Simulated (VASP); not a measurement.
# CdAg (Pm-3m) in VASP: a series of runs

Runs on CdAg. Level: PBEsol. Tasks: electric field gradients, single point.

Program: VASP 6.6.1. These are calculated values, not measurements. Logs are shortened: lines on timing, memory, paths and dates and some standing lists are left out, and cuts for length are marked.

**1. The cell of the first run**

The structure is cubic, space group Pm-3m (No. 221). Conventional cell: a = 3.330 Å, b = 3.330 Å, c = 3.330 Å, α = 90.00°, β = 90.00°, γ = 90.00°. Within 3.8 Å of Cd (site symmetry m-3m) lie 8 Ag at 2.88 Å and 6 Cd at 3.33 Å. Ag (site symmetry m-3m) has 8 Cd at 2.88 Å and 6 Ag at 3.33 Å within 3.8 Å.

**2. Electric field gradients, PBEsol**

Contents of INCAR:

```
PREC = Accurate
ENCUT = 520
EDIFF = 1E-8
ISMEAR = -1
SIGMA = 0.05
LREAL = False
LASPH = True
NELM = 60
ALGO = Normal
ISIF = 2
LWAVE = False
LCHARG = False
GGA = PS
LEFG = True
NBANDS = 18
```

Contents of KPOINTS:

```
regular mesh
0
Gamma
  12 12 12
```

Contents of POSCAR:

```
CdAg
1.0
    3.3300000000      0.0000000000      0.0000000000
    0.0000000000      3.3300000000      0.0000000000
    0.0000000000      0.0000000000      3.3300000000
Cd Ag
1 1
Direct
    0.5000000000      0.5000000000      0.5000000000
    0.0000000000      0.0000000000      0.0000000000
```

Potentials or basis: VASP PAW PBE potentials, release 64 (Cd, Ag).

Command:

```
> cat potpaw_PBE.64/Cd/POTCAR potpaw_PBE.64/Ag/POTCAR > POTCAR
> mpirun -np 1 vasp_std > vasp.out
```

OUTCAR:

```text
PREC = Accurate
   ENCUT = 520
   EDIFF = 1E-8
   ISMEAR = -1
   LREAL = False
   LASPH = True
   NELM = 60
   ISIF = 2
   GGA = PS

 ion  position               nearest neighbor table
   1  0.500  0.500  0.500-   2 2.88   2 2.88   2 2.88   2 2.88   2 2.88   2 2.88   2 2.88   2 2.88

   2  0.000  0.000  0.000-   1 2.88   1 2.88   1 2.88   1 2.88   1 2.88   1 2.88   1 2.88   1 2.88

  LATTYP: Found a simple cubic cell.
 ALAT       =     3.3300000000

  Lattice vectors:

 A1 = (   3.3300000000,   0.0000000000,   0.0000000000)
 A2 = (   0.0000000000,   3.3300000000,   0.0000000000)
 A3 = (   0.0000000000,   0.0000000000,   3.3300000000)

Analysis of symmetry for initial positions (statically):
=====================================================================
 Subroutine PRICEL returns:
 Original cell was already a primitive cell.

 Routine SETGRP: Setting up the symmetry group for a
 simple cubic supercell.

 Subroutine GETGRP returns: Found 48 space group operations
 (whereof 48 operations were pure point group operations)
 out of a pool of 48 trial point group operations.

The static configuration has the point symmetry O_h .

Analysis of symmetry for dynamics (positions and initial velocities):
=====================================================================
 Subroutine PRICEL returns:
 Original cell was already a primitive cell.

 Routine SETGRP: Setting up the symmetry group for a
 simple cubic supercell.

 Subroutine GETGRP returns: Found 48 space group operations
 (whereof 48 operations were pure point group operations)
 out of a pool of 48 trial point group operations.

The dynamic configuration has the point symmetry O_h .

 Subroutine INISYM returns: Found 48 space group operations
 (whereof 48 operations are pure point group operations),
 and found     1 'primitive' translations

----------------------------------------------------------------------------------------

                                     Primitive cell

  volume of cell :      36.9260

  direct lattice vectors                    reciprocal lattice vectors
     3.330000000  0.000000000  0.000000000     0.300300300  0.000000000  0.000000000
     0.000000000  3.330000000  0.000000000     0.000000000  0.300300300  0.000000000
     0.000000000  0.000000000  3.330000000     0.000000000  0.000000000  0.300300300

  length of vectors
     3.330000000  3.330000000  3.330000000     0.300300300  0.300300300  0.300300300

  position of ions in fractional coordinates (direct lattice)
     0.500000000  0.500000000  0.500000000
     0.000000000  0.000000000  0.000000000

  ion indices of the primitive-cell ions
   primitive index   ion index
                 1           1
                 2           2

----------------------------------------------------------------------------------------

 KPOINTS: regular mesh

Automatic generation of k-mesh.
 Grid dimensions read from file:
 generate k-points for:   12   12   12

 Generating k-lattice:

  Cartesian coordinates                     Fractional coordinates (reciprocal lattice)
     0.025025025  0.000000000  0.000000000     0.083333333  0.000000000  0.000000000
     0.000000000  0.025025025  0.000000000     0.000000000  0.083333333  0.000000000
     0.000000000  0.000000000  0.025025025     0.000000000  0.000000000  0.083333333

  Length of vectors
     0.025025025  0.025025025  0.025025025

  Shift w.r.t. Gamma in fractional coordinates (k-lattice)
     0.000000000  0.000000000  0.000000000

 Subroutine IBZKPT returns following result:
 ===========================================

 Found     84 irreducible k-points:

 Following reciprocal coordinates:
            Coordinates               Weight
  0.000000  0.000000  0.000000      1.000000
  0.083333  0.000000  0.000000      6.000000
  0.166667  0.000000  0.000000      6.000000
  0.250000  0.000000  0.000000      6.000000
  0.333333  0.000000  0.000000      6.000000
  0.416667  0.000000  0.000000      6.000000
[... 16 lines left out ...]
  0.333333  0.333333  0.000000     12.000000
  0.416667  0.333333  0.000000     24.000000
 [... further k-points ...]
   k-points           NKPTS =     84   k-points in BZ     NKDIM =     84   number of bands    NBANDS=     18
   number of dos      NEDOS =    301   number of ions     NIONS =      2
   total plane-waves  NPLWV =  21952
   dimension x,y,z NGX =    28 NGY =   28 NGZ =   28
   dimension x,y,z NGXF=    56 NGYF=   56 NGZF=   56
   ions per type =               1   1
   NGX,Y,Z   is equivalent  to a cutoff of  13.98, 13.98, 13.98 a.u.
   NGXF,Y,Z  is equivalent  to a cutoff of  27.96, 27.96, 27.96 a.u.
 SYSTEM =  unknown system
   PREC   = accura    normal or accurate (medium, high low for compatibility)
   ISTART =      0    job   : 0-new  1-cont  2-samecut
   ICHARG =      2    charge: 1-file 2-atom 10-const
   ISPIN  =      1    spin polarized calculation?
   LNONCOLLINEAR =      F non collinear calculations
   LSORBIT =      F    spin-orbit coupling
   LASPH  =      T    aspherical Exc in radial PAW
   ENCUT  =  520.0 eV  38.22 Ry    6.18 a.u.   6.19  6.19  6.19*2*pi/ulx,y,z
   NELM   =     60;   NELMIN=  2; NELMDL= -5     # of ELM steps
   EDIFF  = 0.1E-07   stopping-criterion for ELM
   LREAL  =      F    real-space projection
   EDIFFG = 0.1E-06   stopping-criterion for IOM
   NSW    =      0    number of steps for IOM
   IBRION =     -1    ionic relax: 0-MD 1-quasi-New 2-CG
   NFREE  =      0    steps in history (QN), initial steepest desc. (CG)
   ISIF   =      2    stress and relaxation
   ISYM   =      2    0-nonsym 1-usesym 2-fastsym
   POTIM  = 0.5000    time-step for ionic-motion
   TEBEG  =    0.0;   TEEND  =   0.0 temperature during run
   PSTRESS=    0.0 pullay stress
   NELECT =      23.0000    total number of electrons
   NUPDOWN=      -1.0000    fix difference up-down
   EMIN   =  10.00;   EMAX   =-10.00  energy-range for DOS
   EFERMI =   0.00;   METHOD = LEGACY
   ISMEAR =    -1;   SIGMA  =   0.05  broadening in eV -4-tet -1-fermi 0-gaus
   EFERMI_NEDOS =   21; number of points for ismear=-14 and -15
   IALGO  =     38    algorithm
   IMIX   =      4    mixing-type and parameters
     AMIX     =   0.40;   BMIX     =  1.00
     AMIX_MAG =   1.60;   BMIX_MAG =  1.00
  volume/ion in A,a.u.               =      18.46       124.59
  Fermi-wavevector in a.u.,A,eV,Ry     =   1.398105  2.642036 26.595286  1.954698
  Thomas-Fermi vector in A             =   2.521296
   LORBIT       =      0    0 simple, 1 ext, 2 COOP (PROOUT), +10 PAW based schemes
   GGA     = PS    functional components
   LHFCALC =     F    Hartree Fock is set to
   AEXX    =    0.0000 exact exchange contribution
   IVDW    =     0    specifies the selected vdW correction
   LEPSILON=     F    determine dielectric tensor
   LRPA    =     F    only Hartree local field effects (RPA)
 non-spin polarized calculation
  energy-cutoff  :      520.00
  volume of cell :       36.93
 maximum number of plane-waves:      1021
 NGX is ok and might be reduce to    28
   NGX = 13   NGY = 13   NGZ = 13

 number of electron      22.9999997 magnetization

 Free energy of the ion-electron system (eV)
  ---------------------------------------------------
  ext. energy  EPLUGINS =         0.00000000
  ---------------------------------------------------
  free energy    TOTEN  =        -4.65176008 eV

  energy without entropy =       -4.64736076  energy(sigma->0) =       -4.64956042

 E-fermi :   5.6228     XC(G=0): -12.0242

 val. band max:        5.6055291754   @ k =   0.5000   0.3333   0.3333
 cond. band min:       5.6970530175   @ k =   0.3333   0.2500   0.0000
 fundamental gap:      0.0915238421
 Fermi energy:         5.6228198142

 k-point     1 :       0.0000    0.0000    0.0000
  band No.  band energies     occupation
      1      -3.7160      2.00000
      2      -3.7160      2.00000
      3      -3.1733      2.00000
      4      -3.0020      2.00000
      5      -3.0020      2.00000
      6      -3.0020      2.00000
[... 10 lines left out ...]
     17      16.4661      0.00000
     18      22.5768      0.00000

 k-point     2 :       0.0833    0.0000    0.0000
  band No.  band energies     occupation
      1      -3.7013      2.00000
      2      -3.6796      2.00000
      3      -3.0652      2.00000
      4      -3.0108      2.00000
      5      -3.0108      2.00000
      6      -2.9937      2.00000
[... 10 lines left out ...]
     17      17.1582      0.00000
     18      22.1249      0.00000

 k-point     3 :       0.1667    0.0000    0.0000
  band No.  band energies     occupation
      1      -3.6603      2.00000
      2      -3.5850      2.00000
      3      -3.0349      2.00000
      4      -3.0349      2.00000
      5      -2.9709      2.00000
      6      -2.7384      2.00000
[... 10 lines left out ...]
     17      19.1291      0.00000
     18      21.2002      0.00000

 k-point     4 :       0.2500    0.0000    0.0000
  band No.  band energies     occupation
      1      -3.6028      2.00000
      2      -3.4615      2.00000
      3      -3.0674      2.00000
      4      -3.0674      2.00000
      5      -2.9393      2.00000
      6      -2.2012      2.00000
[... 10 lines left out ...]
     17      20.2543      0.00000
     18      20.9746      0.00000

 k-point     5 :       0.3333    0.0000    0.0000
  band No.  band energies     occupation
      1      -3.5433      2.00000
      2      -3.3405      2.00000
      3      -3.0997      2.00000
      4      -3.0997      2.00000
      5      -2.9070      2.00000
      6      -1.4947      2.00000
[... 10 lines left out ...]
     17      19.3919      0.00000
     18      19.3919      0.00000

 k-point     6 :       0.4167    0.0000    0.0000
  band No.  band energies     occupation
      1      -3.4983      2.00000
      2      -3.2523      2.00000
      3      -3.1231      2.00000
      4      -3.1231      2.00000
      5      -2.8829      2.00000
      6      -0.7451      2.00000
[... 307 lines left out ...]
 k-point    21 :       0.4167    0.2500    0.0000
  band No.  band energies     occupation
      1      -3.4798      2.00000
      2      -3.4490      2.00000
      3      -3.2186      2.00000
      4      -3.0968      2.00000
      5      -2.9755      2.00000
      6      -0.2510      2.00000
[... 10 lines left out ...]
     17      18.2651      0.00000
     18      18.2669      0.00000

 k-point    22 :       0.5000    0.2500    0.0000
  band No.  band energies     occupation
      1      -3.4999      2.00000
      2      -3.4423      2.00000
      3      -3.2265      2.00000
      4      -3.1112      2.00000
      5      -2.9415      2.00000
      6      -0.1052      2.00000
[... 10 lines left out ...]
     17      17.2522      0.00000
     18      17.8613      0.00000

 k-point    23 :       0.3333    0.3333    0.0000
  band No.  band energies     occupation
      1      -3.5410      2.00000
      2      -3.4598      2.00000
      3      -3.2375      2.00000
      4      -3.1366      2.00000
      5      -2.9201      2.00000
      6      -0.3873      2.00000
[... 10 lines left out ...]
     17      18.5352      0.00000
     18      19.2991      0.00000

 k-point    24 :       0.4167    0.3333    0.0000
  band No.  band energies     occupation
      1      -3.6203      2.00000
      2      -3.4565      2.00000
      3      -3.2648      2.00000
      4      -3.1951      2.00000
      5      -2.8122      2.00000
      6      -0.2601      2.00000
[... 10 lines left out ...]
     17      18.0298      0.00000
     18      18.4614      0.00000

 [... further k-points ...]
[... 5 lines left out ...]
  --------------------------------------------------------------------------------------
  -------------------------------------------------------------------------------------
  Total       -0.3036350     -0.3036350     -0.3036350      0.0000000     -0.0000000      0.0000000
  in kB      -13.1743676    -13.1743676    -13.1743676      0.0000000     -0.0000000      0.0000000
  external PRESSURE =     -13.1743676 kB  Pullay stress =       0.0000000 kB

 VOLUME and BASIS-vectors are now :
 -----------------------------------------------------------------------------
  energy-cutoff  :      520.00
  volume of cell :       36.93
      direct lattice vectors                 reciprocal lattice vectors
     3.330000000  0.000000000  0.000000000     0.300300300  0.000000000  0.000000000
     0.000000000  3.330000000  0.000000000     0.000000000  0.300300300  0.000000000
     0.000000000  0.000000000  3.330000000     0.000000000  0.000000000  0.300300300

 POSITION                                       TOTAL-FORCE (eV/Angst)
 -----------------------------------------------------------------------------------
      1.66500      1.66500      1.66500         0.000000      0.000000      0.000000
      0.00000      0.00000      0.00000         0.000000      0.000000      0.000000
 -----------------------------------------------------------------------------------
    total drift:                                0.000000      0.000000      0.000000

  FREE ENERGIE OF THE ION-ELECTRON SYSTEM (eV)
  ---------------------------------------------------
  free  energy   TOTEN  =        -4.6517600783 eV

  energy  without entropy=       -4.6473607558  energy(sigma->0) =       -4.64956042

 Electric field gradients (V/A^2)
---------------------------------------------------------------------
 ion       V_xx      V_yy      V_zz      V_xy      V_xz      V_yz
---------------------------------------------------------------------
   1      -0.000    -0.000    -0.000     0.000     0.000    -0.000
   2       0.000     0.000     0.000     0.000     0.000    -0.000
---------------------------------------------------------------------

 Electric field gradients after diagonalization (V/A^2)
 (convention: |V_zz| > |V_xx| > |V_yy|)
----------------------------------------------------------------------
 ion       V_xx      V_yy      V_zz     asymmetry (V_yy - V_xx)/ V_zz
----------------------------------------------------------------------
   1      -0.000    -0.000    -0.000      -0.051
   2       0.000     0.000     0.000      -0.282
----------------------------------------------------------------------

           NMR quadrupolar parameters

 Cq : quadrupolar parameter    Cq=e*Q*V_zz/h
 eta: asymmetry parameters     (V_yy - V_xx)/ V_zz
 Q  : nuclear electric quadrupole moment in mb (millibarn)
----------------------------------------------------------------------
 ion       Cq(MHz)       eta       Q (mb)
----------------------------------------------------------------------
   1      -0.000      -0.051       1.000
   2       0.000      -0.282       1.000
----------------------------------------------------------------------
```

Run time: 55 s. Hardware: 1 thread of Intel Xeon 6975P-C, shared host; peak memory 0.2 GiB.

Results:

- Free energy: -4.6518 eV
- Pressure: -1.3 GPa
- Band gap on the k mesh: zero (an odd number of electrons rules out a gap without spin polarisation)
- Largest electric field gradient by atom: zero within the noise of the run

Caveat: the PAW data sets were made with another functional, which shifts forces and pressure a little.

**3. Single point, PBEsol**

POSCAR is that of step 2.

Contents of INCAR.step1:

```
SYSTEM = CdAg
PREC     = Accurate       ! precision mode
ENCUT    = 520            ! plane-wave cutoff, eV
EDIFF    = 1E-7           ! SCF threshold, eV
ISMEAR   = -1             ! smearing method
SIGMA    = 0.05           ! smearing width, eV
LREAL    = .False.        ! projectors in reciprocal space
LASPH    = .True.         ! aspherical terms in the spheres
NELM     = 100            ! most SCF steps
ALGO     = Normal         ! electronic algorithm
ISIF     = 2              ! what is computed and relaxed
LWAVE    = .False.        ! write WAVECAR
LCHARG   = .True.         ! write CHGCAR
LMAXMIX  = 4              ! l up to which the mixer works
GGA      = PS             ! functional
NBANDS   = 18             ! bands
```

Contents of KPOINTS.step1:

```
Automatic mesh
0
Gamma
  12 12 12
  0 0 0
```

Contents of INCAR.step2:

```
SYSTEM = CdAg
PREC     = Accurate       ! precision mode
ENCUT    = 520            ! plane-wave cutoff, eV
EDIFF    = 1E-7           ! SCF threshold, eV
ISMEAR   = -5             ! smearing method
SIGMA    = 0.05           ! smearing width, eV
LREAL    = .False.        ! projectors in reciprocal space
LASPH    = .True.         ! aspherical terms in the spheres
NELM     = 100            ! most SCF steps
ALGO     = Normal         ! electronic algorithm
ISIF     = 2              ! what is computed and relaxed
LWAVE    = .False.        ! write WAVECAR
LCHARG   = .False.        ! write CHGCAR
LMAXMIX  = 4              ! l up to which the mixer works
GGA      = PS             ! functional
LORBIT   = 11             ! projections on sites
NEDOS    = 2001           ! points of the DOS
ICHARG   = 11             ! starting density
```

Contents of KPOINTS.step2:

```
Automatic mesh
0
Gamma
  18 18 18
  0 0 0
```

Potentials or basis: VASP PAW PBE potentials, release 64 (Cd, Ag).

Command:

```
> cat potpaw_PBE.64/Cd/POTCAR potpaw_PBE.64/Ag/POTCAR > POTCAR
> cp INCAR.step1 INCAR
> cp KPOINTS.step1 KPOINTS
> mpirun -np 1 vasp_std > vasp.out
> cp INCAR.step2 INCAR
> cp KPOINTS.step2 KPOINTS
> mpirun -np 1 vasp_std > vasp.out
```

Run time: 1.8 min. Hardware: 1 thread of Intel Xeon 6975P-C, shared host; peak memory 0.26 GiB.

Results (log left out):

```yaml
Valence_electrons_inside_the_program's_atomic_spheres: Cd 10.33; Ag 9.87
```

Levels at points of the mesh, in eV from the Fermi level:
```
           k point  band 8  band 9  band 10  band 11  band 12  band 13  band 14  band 15
(0.00, 0.00, 0.00)   -5.16   -4.28    -4.28    -4.28     5.03     5.03     5.03     9.60
(0.50, 0.00, 0.00)   -4.94   -4.94    -4.71    -4.45    -2.85    10.33    10.33    10.71
(0.50, 0.50, 0.00)   -4.37   -4.37    -4.03    -1.46    -1.46     1.42     1.87    11.28
(0.50, 0.50, 0.50)   -5.76   -4.00    -4.00     2.38     4.15     4.15     4.15     4.31
```

Caveat: the PAW data sets were made with another functional, which shifts forces and pressure a little; tetrahedron occupations give inexact forces and stress in metals.
